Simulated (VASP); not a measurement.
TiAl (L1_0): the lattice constant c from VASP (plane waves, PAW) at several levels of theory. Static lattice.  The measured value holds thermal and zero-point effects that the static calculation lacks.

```csv
level,lattice constant c (Å),error against measurement
LDA,3.999,-1.9 %
PBE,4.064,-0.3 %
PBEsol,4.027,-1.2 %
PBE-D4,4.026,-1.3 %
SCAN,4.045,-0.8 %
r2SCAN,4.053,-0.6 %
r2SCAN+rVV10,4.046,-0.8 %
```

Measured: 4.077 Å (as given by Rajendra R. Zope et al., Physical review. B, Condensed matter (2003), arXiv:cond-mat/0306298).

The cell of the LDA run:

```cif
data_AlTi
_chemical_formula_sum 'Ti1 Al1'
_space_group_name_H-M_alt 'P 1'
_space_group_IT_number 1
_cell_length_a 2.76814
_cell_length_b 2.76814
_cell_length_c 3.99915
_cell_angle_alpha 90.000
_cell_angle_beta 90.000
_cell_angle_gamma 90.000
loop_
_space_group_symop_operation_xyz
  'x, y, z'
loop_
_atom_site_label
_atom_site_type_symbol
_atom_site_fract_x
_atom_site_fract_y
_atom_site_fract_z
_atom_site_occupancy
Ti1 Ti 0.00000 0.00000 0.00000 1
Al1 Al 0.50000 0.50000 0.50000 1
```

Only levels that ran to the end are used. Left out are those held back, those with too coarse a band path, GW runs whose mesh misses a band edge, hybrids' fits of cells that aren't cubic and levels without matching references; a question may draw on a part of the rest.

The compound is TiAl in the L1_0 structure.
